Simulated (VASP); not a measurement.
# LiMg (P-6m2) in VASP: further runs, part 2 of 2

VASP 6.6.1.

### 3 Vibrations by perturbation theory, PBEsol

This run uses another cell than the first one, of 21.03 Å³/atom.

File INCAR:

```
PREC = Accurate
ENCUT = 520
EDIFF = 1E-8
ISMEAR = -1
SIGMA = 0.08
LREAL = False
LASPH = True
NELM = 100
ALGO = Normal
ISIF = 2
LWAVE = False
LCHARG = True
GGA = PS
NBANDS = 10
IBRION = 8
NSW = 1
```

File KPOINTS:

```
regular mesh
0
Gamma
  12 12 8
```

File POSCAR:

```
LiMg
1.0
    3.1110083607      0.0000000000      0.0000000000
   -1.5555041803      2.6942122717      0.0000000000
    0.0000000000      0.0000000000      5.0186177394
Li Mg
1 1
Direct
    0.0000000000      0.0000000000      0.0000000000
    0.6666666667      0.3333333333      0.5000000000
```

Potentials or basis: VASP PAW PBE potentials, release 64 (Li_sv, Mg).

Started as:

```bash
cat potpaw_PBE.64/Li_sv/POTCAR potpaw_PBE.64/Mg/POTCAR > POTCAR
mpirun -np 1 vasp_std > vasp.out
```

OUTCAR:

```text
PREC = Accurate
   ENCUT = 520
   EDIFF = 1E-8
   ISMEAR = -1
   LREAL = False
   LASPH = True
   NELM = 100
   ISIF = 2
   GGA = PS
   IBRION = 8
   NSW = 1

 ion  position               nearest neighbor table
   1  0.000  0.000  0.000-   2 3.09   2 3.09   2 3.09   2 3.09   2 3.09   2 3.09
   2  0.667  0.333  0.500-   1 3.09   1 3.09   1 3.09   1 3.09   1 3.09   1 3.09

  LATTYP: Found a hexagonal cell.
 ALAT       =     3.1110083607
 C/A-ratio  =     1.6131804089

  Lattice vectors:
[... 578 lines left out ...]
               1X          1Y          1Z          2X          2Y          2Z
  1X    -0.415618   -0.000000    0.000000    0.415618    0.000000    0.000000
  1Y    -0.000000   -0.415618    0.000000    0.000000    0.415618    0.000000
  1Z     0.000000    0.000000   -1.955356    0.000000    0.000000    1.955356
  2X     0.449963    0.000000    0.000000   -0.449963   -0.000000    0.000000
  2Y     0.000000    0.449963    0.000000   -0.000000   -0.449963    0.000000
  2Z    -0.000000    0.000000    1.946491    0.000000    0.000000   -1.946491

 Eigenvectors and eigenvalues of the dynamical matrix
 ----------------------------------------------------

   1 f  =    9.367263 THz    58.856251 2PiTHz  312.458271 cm-1    38.739871 meV
             X         Y         Z           dx          dy          dz
      0.000000  0.000000  0.000000    -0.000000    0.000000    0.881438
      1.555504  0.898071  2.509309     0.000000    0.000000   -0.472299
[... 21 lines left out ...]
   6 f/i=    0.073724 THz     0.463222 2PiTHz    2.459170 cm-1     0.304898 meV
             X         Y         Z           dx          dy          dz
      0.000000  0.000000  0.000000    -0.452189   -0.183373    0.000000
      1.555504  0.898071  2.509309    -0.808888   -0.328023    0.000000

--------------------------------------------------------------------------------------------------------

 ELASTIC MODULI CONTR FROM IONIC RELAXATION (kBar)
 Direction    XX          YY          ZZ          XY          YZ          ZX
 --------------------------------------------------------------------------------
 XX        -147.2195    147.2195      0.0000     -0.0000     -0.0000      0.0000
 YY         147.2195   -147.2195     -0.0000     -0.0000      0.0000      0.0000
 ZZ           0.0000     -0.0000     -0.0000      0.0000      0.0000     -0.0000
 XY          -0.0000     -0.0000      0.0000   -147.2195     -0.0000      0.0000
 YZ          -0.0000      0.0000      0.0000     -0.0000     -0.0000     -0.0000
 ZX           0.0000      0.0000     -0.0000      0.0000     -0.0000     -0.0000
 --------------------------------------------------------------------------------
```

It took 4.7 min on 1 thread of Intel Xeon Platinum 8488C (Sapphire Rapids), shared host; peak memory 0.44 GiB.

What came out:

| Item | Value |
| --- | --- |
| Highest phonon frequency at Γ | 312 cm⁻¹ |

Phonon frequencies in cm⁻¹ (negative: imaginary):
```csv
q point,frequencies
"(0.000, 0.000, 0.000)",-2 -2 0 145 145 312
```

Caveat: the cutoff is under 1.25 times the usual one of these potentials, so pressure, stress and relaxed cells hold a basis-set (Pulay) error; the PAW data sets were made with another functional, which shifts forces and pressure a little.

### 4 Vibrations by perturbation theory, PBEsol (21.66 Å³/atom)

This run uses another cell than the first one, of 21.66 Å³/atom.

File INCAR:

```
SYSTEM = LiMg
PREC = Accurate
ENCUT = 520
EDIFF = 1E-8
ISMEAR = -1
SIGMA = 0.08
LREAL = .False.
LASPH = .True.
NELM = 80
ALGO = Normal
ISIF = 2
LWAVE = .False.
LCHARG = .False.
GGA = PS
NBANDS = 10
IBRION = 8
NSW = 1
```

File KPOINTS:

```
regular mesh
0
Gamma
  12 12 8
  0 0 0
```

File POSCAR:

```
LiMg
1.0
    3.1418124270      0.0000000000      0.0000000000
   -1.5709062135      2.7208893757      0.0000000000
    0.0000000000      0.0000000000      5.0683102557
Li Mg
1 1
Direct
    0.0000000000      0.0000000000      0.0000000000
    0.6666666667      0.3333333333      0.5000000000
```

Potentials or basis: VASP PAW PBE potentials, release 64 (Li_sv, Mg).

Started as:

```bash
cat potpaw_PBE.64/Li_sv/POTCAR potpaw_PBE.64/Mg/POTCAR > POTCAR
mpirun -np 1 vasp_std > vasp.out
```

OUTCAR:

```text
SYSTEM = LiMg
   PREC = Accurate
   ENCUT = 520
   EDIFF = 1E-8
   ISMEAR = -1
   LREAL = .False.
   LASPH = .True.
   NELM = 80
   ISIF = 2
   GGA = PS
   IBRION = 8
   NSW = 1

 ion  position               nearest neighbor table
   1  0.000  0.000  0.000-   2 3.12   2 3.12   2 3.12   2 3.12   2 3.12   2 3.12
   2  0.667  0.333  0.500-   1 3.12   1 3.12   1 3.12   1 3.12   1 3.12   1 3.12

  LATTYP: Found a hexagonal cell.
 ALAT       =     3.1418124270
 C/A-ratio  =     1.6131804089

  Lattice vectors:

 A1 = (   3.1418124270,   0.0000000000,   0.0000000000)
 A2 = (  -1.5709062135,   2.7208893757,   0.0000000000)
 A3 = (   0.0000000000,   0.0000000000,   5.0683102557)

Analysis of symmetry for initial positions (statically):
=====================================================================
 Subroutine PRICEL returns:
 Original cell was already a primitive cell.
[... 553 lines left out ...]

 INTERNAL STRAIN TENSOR  FOR ION    2  DIRECTION 3   (eV/Angst):
 -----------------------------------------------------------------------------
    -0.00001 -0.00000  0.00000
     0.00000 -0.00001  0.00000
     0.00000  0.00000 -0.00734

 INTERNAL STRAIN TENSOR FOR ION    2 for displacements in x,y,z  (eV/Angst):
          X           Y           Z          XY          YZ          ZX
  --------------------------------------------------------------------------------
  x    -0.00000     0.00000     0.00000    -1.20072     0.00000     0.00000
  y    -1.20072     1.20072     0.00000     0.00000     0.00000     0.00000
  z     0.00000     0.00000     0.00000     0.00000     0.00000     0.00000

 SECOND DERIVATIVES (NOT SYMMETRIZED)
 ------------------------------------
               1X          1Y          1Z          2X          2Y          2Z
  1X    -0.419296   -0.000000    0.000000    0.419296    0.000000    0.000000
  1Y     0.000000   -0.419296    0.000000    0.000000    0.419296    0.000000
  1Z    -0.000000    0.000000   -1.792743    0.000000    0.000000    1.792743
  2X     0.432624    0.000000    0.000000   -0.432624    0.000000    0.000000
  2Y    -0.000000    0.432624    0.000000    0.000000   -0.432624    0.000000
  2Z     0.000000    0.000000    1.782721    0.000000    0.000000   -1.782721

 Eigenvectors and eigenvalues of the dynamical matrix
 ----------------------------------------------------

   1 f  =    8.968245 THz    56.349147 2PiTHz  299.148461 cm-1    37.089665 meV
             X         Y         Z           dx          dy          dz
      0.000000  0.000000  0.000000     0.000000    0.000000    0.881543
      1.570906  0.906963  2.534155     0.000000    0.000000   -0.472105
[... 21 lines left out ...]
   6 f/i=    0.028648 THz     0.180000 2PiTHz    0.955593 cm-1     0.118478 meV
             X         Y         Z           dx          dy          dz
      0.000000  0.000000  0.000000     0.478917   -0.000000    0.000000
      1.570906  0.906963  2.534155     0.877860    0.000000    0.000000

--------------------------------------------------------------------------------------------------------

 ELASTIC MODULI CONTR FROM IONIC RELAXATION (kBar)
 Direction    XX          YY          ZZ          XY          YZ          ZX
 --------------------------------------------------------------------------------
 XX        -122.6165    122.6165      0.0000      0.0000      0.0000      0.0000
 YY         122.6165   -122.6165      0.0000     -0.0000      0.0000      0.0000
 ZZ           0.0000      0.0000      0.0000      0.0000      0.0000      0.0000
 XY           0.0000     -0.0000      0.0000   -122.6165      0.0000      0.0000
 YZ           0.0000      0.0000      0.0000      0.0000      0.0000      0.0000
 ZX           0.0000      0.0000      0.0000      0.0000      0.0000      0.0000
 --------------------------------------------------------------------------------
```

It took 4.8 min on 1 thread of Intel Xeon Platinum 8488C (Sapphire Rapids), shared host; peak memory 0.45 GiB.

Results:

```
Highest phonon frequency at Γ : 299 cm⁻¹
```

Phonon frequencies in cm⁻¹ (negative: imaginary):
```
              q point          frequencies
(0.000, 0.000, 0.000)  -1 -1 0 145 145 299
```

Caveat: the cutoff is under 1.25 times the usual one of these potentials, so pressure, stress and relaxed cells hold a basis-set (Pulay) error; the PAW data sets were made with another functional, which shifts forces and pressure a little.
